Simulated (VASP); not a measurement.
# Ir2Pt in VASP: single point with LDA

Aim: the single point of Ir2Pt with LDA.

All numbers are computed with VASP 6.6.1; they aren't measurements. Logs are shortened: lines on timing, memory, paths and dates and some standing lists are left out, and cuts for length are marked.

## 1. The cell of the first run

The typed cell holds 12 atoms: a = 3.837 Å, b = 3.837 Å, c = 11.532 Å, α = 90.00°, β = 90.00°, γ = 90.00°.

## 2. Single point, LDA

Contents of INCAR:

```
ALGO     = Normal         # electronic algorithm
EDIFF    = 1E-6           # SCF threshold, eV
ENCUT    = 520            # plane-wave cutoff, eV
GGA      = CA             # functional
ISIF     = 2              # what is computed and relaxed
ISMEAR   = 1              # smearing method
LASPH    = True           # aspherical terms in the spheres
LCHARG   = False          # write CHGCAR
LREAL    = False          # projectors in reciprocal space
LWAVE    = False          # write WAVECAR
NBANDS   = 68             # bands
NELM     = 100            # most SCF steps
PREC     = Accurate       # precision mode
SIGMA    = 0.15           # smearing width, eV
```

Contents of KPOINTS:

```
Automatic mesh
0
Gamma
  6 6 2
  0.5 0.5 0.5
```

Contents of POSCAR:

```
Ir2Pt
1.0
    3.8373490000     -0.0000010000     -0.0000070000
   -0.0000010000      3.8373520000      0.0000040000
   -0.0000200000      0.0000130000     11.5324090000
Ir Pt
8 4
Direct
    0.0026900000      0.5007200000      0.1660100000
    0.5026800000      1.0007200000      0.1660100000
    0.5026600000      0.5007400000      1.0061200000
    0.0027000000      1.0007000000      0.3315500000
    0.0026600000      0.5007400000      0.5011000000
    0.5026600000      1.0007400000      0.5011000000
    0.0026500000      0.0007500000      0.6610300000
    0.5026500000      0.5007400000      0.6580300000
    0.0026700000      1.0007400000      0.0015600000
    0.5026900000      0.5007200000      0.3332000000
    1.0026400000      0.5007600000      0.8295500000
    0.5026400000      1.0007600000      0.8295500000
```

Potentials or basis: VASP PAW LDA potentials, release 64 (Ir, Pt).

On the command line:

```sh
cat potpaw_LDA.64/Ir/POTCAR potpaw_LDA.64/Pt/POTCAR > POTCAR
mpirun -np 1 vasp_std > vasp.out
```

OUTCAR:

```text
EDIFF = 1E-6
   ENCUT = 520
   GGA = CA
   ISIF = 2
   ISMEAR = 1
   LASPH = True
   LREAL = False
   NELM = 100
   PREC = Accurate

 ion  position               nearest neighbor table
   1  0.003  0.501  0.166-   3 2.66   3 2.66   9 2.70   9 2.70   4 2.71   4 2.71   2 2.71   2 2.71
                             2 2.71   2 2.71  10 2.72  10 2.72
   2  0.503  0.001  0.166-   3 2.66   3 2.66   9 2.70   9 2.70   4 2.71   4 2.71   1 2.71   1 2.71
                             1 2.71   1 2.71  10 2.72  10 2.72
   3  0.503  0.501  0.006-   1 2.66   2 2.66   2 2.66   1 2.66   9 2.71   9 2.71   9 2.71   9 2.71
                            12 2.80  11 2.80  11 2.80  12 2.80
   4  0.003  0.001  0.332-   1 2.71   2 2.71   2 2.71   1 2.71  10 2.71  10 2.71  10 2.71  10 2.71
                             6 2.74   5 2.74   5 2.74   6 2.74
   5  0.003  0.501  0.501-   8 2.64   8 2.64   7 2.66   7 2.66   6 2.71   6 2.71   6 2.71   6 2.71
                            10 2.73  10 2.73   4 2.74   4 2.74
   6  0.503  0.001  0.501-   8 2.64   8 2.64   7 2.66   7 2.66   5 2.71   5 2.71   5 2.71   5 2.71
                            10 2.73  10 2.73   4 2.74   4 2.74
   7  0.003  0.001  0.661-   6 2.66   5 2.66   5 2.66   6 2.66   8 2.71   8 2.71   8 2.71   8 2.71
                            12 2.73  11 2.73  11 2.73  12 2.73
   8  0.503  0.501  0.658-   5 2.64   6 2.64   6 2.64   5 2.64   7 2.71   7 2.71   7 2.71   7 2.71
                            12 2.76  11 2.76  11 2.76  12 2.76
   9  0.003  0.001  0.002-   1 2.70   2 2.70   2 2.70   1 2.70   3 2.71   3 2.71   3 2.71   3 2.71
                            12 2.76  11 2.76  11 2.76  12 2.76
  10  0.503  0.501  0.333-   4 2.71   4 2.71   4 2.71   4 2.71   1 2.72   2 2.72   2 2.72   1 2.72
                             5 2.73   6 2.73   6 2.73   5 2.73
  11  0.003  0.501  0.830-  12 2.71  12 2.71  12 2.71  12 2.71   7 2.73   7 2.73   8 2.76   8 2.76
                             9 2.76   9 2.76   3 2.80   3 2.80
  12  0.503  0.001  0.830-  11 2.71  11 2.71  11 2.71  11 2.71   7 2.73   7 2.73   8 2.76   8 2.76
                             9 2.76   9 2.76   3 2.80   3 2.80

  LATTYP: Found a simple tetragonal cell.
 ALAT       =     3.8373490000
 C/A-ratio  =     3.0053062674

  Lattice vectors:

 A1 = (   3.8373490000,  -0.0000010000,  -0.0000070000)
 A2 = (  -0.0000010000,   3.8373520000,   0.0000040000)
 A3 = (  -0.0000200000,   0.0000130000,  11.5324090000)

Analysis of symmetry for initial positions (statically):
=====================================================================
 Subroutine PRICEL returns:
 Original cell was already a primitive cell.

 Routine SETGRP: Setting up the symmetry group for a
 simple tetragonal supercell.

 Subroutine GETGRP returns: Found  1 space group operations
 (whereof  1 operations were pure point group operations)
 out of a pool of 16 trial point group operations.

The static configuration has the point symmetry C_1 .

Analysis of symmetry for dynamics (positions and initial velocities):
=====================================================================
 Subroutine PRICEL returns:
 Original cell was already a primitive cell.

 Routine SETGRP: Setting up the symmetry group for a
 simple tetragonal supercell.

 Subroutine GETGRP returns: Found  1 space group operations
 (whereof  1 operations were pure point group operations)
 out of a pool of 16 trial point group operations.

The dynamic configuration has the point symmetry C_1 .

 Subroutine INISYM returns: Found  1 space group operations
 (whereof  1 operations are pure point group operations),
 and found     1 'primitive' translations

----------------------------------------------------------------------------------------

                                     Primitive cell

  volume of cell :     169.8177

  direct lattice vectors                    reciprocal lattice vectors
     3.837349000 -0.000001000 -0.000007000     0.260596573  0.000000068  0.000000452
    -0.000001000  3.837352000  0.000004000     0.000000068  0.260596370 -0.000000294
    -0.000020000  0.000013000 11.532409000     0.000000158 -0.000000090  0.086712152

  length of vectors
     3.837349000  3.837352000 11.532409000     0.260596573  0.260596370  0.086712152

  position of ions in fractional coordinates (direct lattice)
     0.002690000  0.500720000  0.166010000
     0.502680000  0.000720000  0.166010000
     0.502660000  0.500740000  0.006120000
     0.002700000  0.000700000  0.331550000
     0.002660000  0.500740000  0.501100000
     0.502660000  0.000740000  0.501100000
     0.002650000  0.000750000  0.661030000
     0.502650000  0.500740000  0.658030000
     0.002670000  0.000740000  0.001560000
     0.502690000  0.500720000  0.333200000
     0.002640000  0.500760000  0.829550000
     0.502640000  0.000760000  0.829550000

  ion indices of the primitive-cell ions
   primitive index   ion index
                 1           1
                 2           2
                 3           3
                 4           4
                 5           5
                 6           6
                 7           7
                 8           8
                 9           9
                10          10
                11          11
                12          12

----------------------------------------------------------------------------------------

 KPOINTS: Automatic mesh

Automatic generation of k-mesh.
 Grid dimensions read from file:
 generate k-points for:    6    6    2

 Generating k-lattice:

  Cartesian coordinates                     Fractional coordinates (reciprocal lattice)
     0.043432762  0.000000011  0.000000075     0.166666667  0.000000000 -0.000000000
     0.000000011  0.043432728 -0.000000049    -0.000000000  0.166666667 -0.000000000
     0.000000079 -0.000000045  0.043356076     0.000000000  0.000000000  0.500000000

  Length of vectors
     0.043432762  0.043432728  0.043356076

  Shift w.r.t. Gamma in fractional coordinates (k-lattice)
     0.500000000  0.500000000  0.500000000

 Subroutine IBZKPT returns following result:
 ===========================================

 Found     36 irreducible k-points:

 Following reciprocal coordinates:
            Coordinates               Weight
  0.083333  0.083333  0.250000      2.000000
 -0.083333  0.083333  0.250000      2.000000
 -0.083333 -0.083333  0.250000      2.000000
  0.083333 -0.083333  0.250000      2.000000
  0.250000  0.083333  0.250000      2.000000
 -0.083333  0.250000  0.250000      2.000000
[... 16 lines left out ...]
 -0.250000 -0.250000  0.250000      2.000000
  0.250000 -0.250000  0.250000      2.000000
 [... further k-points ...]
   k-points           NKPTS =     36   k-points in BZ     NKDIM =     36   number of bands    NBANDS=     68
   number of dos      NEDOS =    301   number of ions     NIONS =     12
   total plane-waves  NPLWV =  81000
   dimension x,y,z NGX =    30 NGY =   30 NGZ =   90
   dimension x,y,z NGXF=    60 NGYF=   60 NGZF=  180
   ions per type =               8   4
   NGX,Y,Z   is equivalent  to a cutoff of  13.00, 13.00, 12.97 a.u.
   NGXF,Y,Z  is equivalent  to a cutoff of  25.99, 25.99, 25.95 a.u.
 SYSTEM =  unknown system
   PREC   = accura    normal or accurate (medium, high low for compatibility)
   ISTART =      0    job   : 0-new  1-cont  2-samecut
   ICHARG =      2    charge: 1-file 2-atom 10-const
   ISPIN  =      1    spin polarized calculation?
   LNONCOLLINEAR =      F non collinear calculations
   LSORBIT =      F    spin-orbit coupling
   LASPH  =      T    aspherical Exc in radial PAW
   ENCUT  =  520.0 eV  38.22 Ry    6.18 a.u.   7.13  7.13 21.44*2*pi/ulx,y,z
   NELM   =    100;   NELMIN=  2; NELMDL= -5     # of ELM steps
   EDIFF  = 0.1E-05   stopping-criterion for ELM
   LREAL  =      F    real-space projection
   EDIFFG = 0.1E-04   stopping-criterion for IOM
   NSW    =      0    number of steps for IOM
   IBRION =     -1    ionic relax: 0-MD 1-quasi-New 2-CG
   NFREE  =      0    steps in history (QN), initial steepest desc. (CG)
   ISIF   =      2    stress and relaxation
   ISYM   =      2    0-nonsym 1-usesym 2-fastsym
   POTIM  = 0.5000    time-step for ionic-motion
   TEBEG  =    0.0;   TEEND  =   0.0 temperature during run
   PSTRESS=    0.0 pullay stress
   NELECT =     112.0000    total number of electrons
   NUPDOWN=      -1.0000    fix difference up-down
   EMIN   =  10.00;   EMAX   =-10.00  energy-range for DOS
   EFERMI =   0.00;   METHOD = LEGACY
   ISMEAR =     1;   SIGMA  =   0.15  broadening in eV -4-tet -1-fermi 0-gaus
   EFERMI_NEDOS =   21; number of points for ismear=-14 and -15
   IALGO  =     38    algorithm
   IMIX   =      4    mixing-type and parameters
     AMIX     =   0.40;   BMIX     =  1.00
     AMIX_MAG =   1.60;   BMIX_MAG =  1.00
  volume/ion in A,a.u.               =      14.15        95.50
  Fermi-wavevector in a.u.,A,eV,Ry     =   1.425016  2.692890 27.628964  2.030672
  Thomas-Fermi vector in A             =   2.545446
   LORBIT       =      0    0 simple, 1 ext, 2 COOP (PROOUT), +10 PAW based schemes
   GGA     = CA    functional components
   LHFCALC =     F    Hartree Fock is set to
   AEXX    =    0.0000 exact exchange contribution
   IVDW    =     0    specifies the selected vdW correction
   LEPSILON=     F    determine dielectric tensor
   LRPA    =     F    only Hartree local field effects (RPA)
 non-spin polarized calculation
 Methfessel and Paxton  Order N= 1 SIGMA  =   0.15
  energy-cutoff  :      520.00
  volume of cell :      169.82
 maximum number of plane-waves:      4594
 NGX is ok and might be reduce to    30
   NGX = 15   NGY = 15   NGZ = 43

 number of electron     111.9999997 magnetization

 Free energy of the ion-electron system (eV)
  ---------------------------------------------------
  ext. energy  EPLUGINS =         0.00000000
  ---------------------------------------------------
  free energy    TOTEN  =      -112.03967910 eV

  energy without entropy =     -112.01058567  energy(sigma->0) =     -112.02998129

 E-fermi :  11.1101     XC(G=0): -14.1097

 val. band max:       11.1034274366   @ k =   0.4167   0.0833   0.2500
 cond. band min:      11.1163764463   @ k =   0.4167  -0.4167   0.2500
 fundamental gap:      0.0129490096
 Fermi energy:        11.1101240403

 k-point     1 :       0.0833    0.0833    0.2500
  band No.  band energies     occupation
      1       0.2383      2.00000
      2       1.0201      2.00000
      3       2.3498      2.00000
      4       3.2335      2.00000
      5       3.2833      2.00000
      6       3.3113      2.00000
[... 60 lines left out ...]
     67      13.9658     -0.00000
     68      13.9704     -0.00000

 k-point     2 :      -0.0833    0.0833    0.2500
  band No.  band energies     occupation
      1       0.2383      2.00000
      2       1.0201      2.00000
      3       2.3498      2.00000
      4       3.2335      2.00000
      5       3.2833      2.00000
      6       3.3113      2.00000
[... 1551 lines left out ...]
     67      14.6785      0.00000
     68      14.7344      0.00000

 k-point    24 :       0.2500   -0.2500    0.2500
  band No.  band energies     occupation
      1       1.6720      2.00000
      2       2.1356      2.00000
      3       2.8922      2.00000
      4       3.6735      2.00000
      5       3.9649      2.00000
      6       4.0441      2.00000
[... 60 lines left out ...]
     67      14.6807      0.00000
     68      14.7110      0.00000

 [... further k-points ...]

------------------------ aborting loop because EDIFF is reached ----------------------------------------

  FORCE on cell =-STRESS in cart. coord.  units (eV):
  Direction    XX          YY          ZZ          XY          YZ          ZX
  --------------------------------------------------------------------------------------
  -------------------------------------------------------------------------------------
  Total        2.0367600      2.0364842      2.0272288      0.0001039     -0.0012452      0.0019666
  in kB       19.2161983     19.2135960     19.1262739      0.0009806     -0.0117480      0.0185544
  external PRESSURE =      19.1853561 kB  Pullay stress =       0.0000000 kB

 VOLUME and BASIS-vectors are now :
 -----------------------------------------------------------------------------
  energy-cutoff  :      520.00
  volume of cell :      169.82
      direct lattice vectors                 reciprocal lattice vectors
     3.837349000 -0.000001000 -0.000007000     0.260596573  0.000000068  0.000000452
    -0.000001000  3.837352000  0.000004000     0.000000068  0.260596370 -0.000000294
    -0.000020000  0.000013000 11.532409000     0.000000158 -0.000000090  0.086712152

 POSITION                                       TOTAL-FORCE (eV/Angst)
 -----------------------------------------------------------------------------------
      0.01032      1.92144      1.91450        -0.000693      0.000160      0.018789
      1.92896      0.00276      1.91449         0.000227      0.000278      0.018783
      1.92888      1.92152      0.07058         0.000670     -0.000232     -0.089355
      0.01035      0.00269      3.82357        -0.001010      0.001232      0.019485
      0.01020      1.92152      5.77889         0.000181     -0.000056     -0.063850
      1.92887      0.00285      5.77889         0.000045     -0.000239     -0.063849
      0.01016      0.00289      7.62327         0.000153     -0.000402      0.060747
      1.92883      1.92152      7.58867         0.000262      0.000308      0.089753
      0.01025      0.00284      0.01799        -0.000482     -0.000073     -0.055665
      1.92899      1.92144      3.84260        -0.000168     -0.000200      0.000970
      0.01011      1.92160      9.56671         0.000235     -0.000401      0.032093
      1.92879      0.00293      9.56671         0.000579     -0.000373      0.032098
 -----------------------------------------------------------------------------------
    total drift:                                0.000159      0.000056      0.000117

  FREE ENERGIE OF THE ION-ELECTRON SYSTEM (eV)
  ---------------------------------------------------
  free  energy   TOTEN  =      -112.0396790983 eV

  energy  without entropy=     -112.0105856653  energy(sigma->0) =     -112.02998129
```

Run time: 6 min. Hardware: 1 thread of Intel Xeon 6975P-C (Granite Rapids), shared host; peak memory 0.42 GiB.

Results:

| Item | Value |
| --- | --- |
| Free energy | -112.0397 eV |
| Pressure | 1.9 GPa |
| Largest force | 0.090 eV/Å |
| Band gap on the k mesh | zero (bands 56 and 57 overlap by 0.95 eV) |

Forces in eV/Å, atoms in the order of the input:
```
Ir  -0.001  0.000  0.019
Ir   0.000  0.000  0.019
Ir   0.001  0.000 -0.089
Ir  -0.001  0.001  0.019
Ir   0.000  0.000 -0.064
Ir   0.000  0.000 -0.064
Ir   0.000  0.000  0.061
Ir   0.000  0.000  0.090
Pt   0.000  0.000 -0.056
Pt   0.000  0.000  0.001
Pt   0.000  0.000  0.032
Pt   0.001  0.000  0.032
```

Levels at points of the mesh, in eV from the Fermi level:
| k point | band 52 | band 53 | band 54 | band 55 | band 56 | band 57 | band 58 | band 59 | band 60 | band 61 |
| --- | --- | --- | --- | --- | --- | --- | --- | --- | --- | --- |
| (0.08, 0.08, 0.25) | -0.51 | -0.04 | 0.15 | 0.22 | 0.28 | 0.42 | 0.62 | 0.62 | 0.73 | 0.93 |

Caveat: spin-orbit coupling is left out, which moves the levels of the heavy elements.
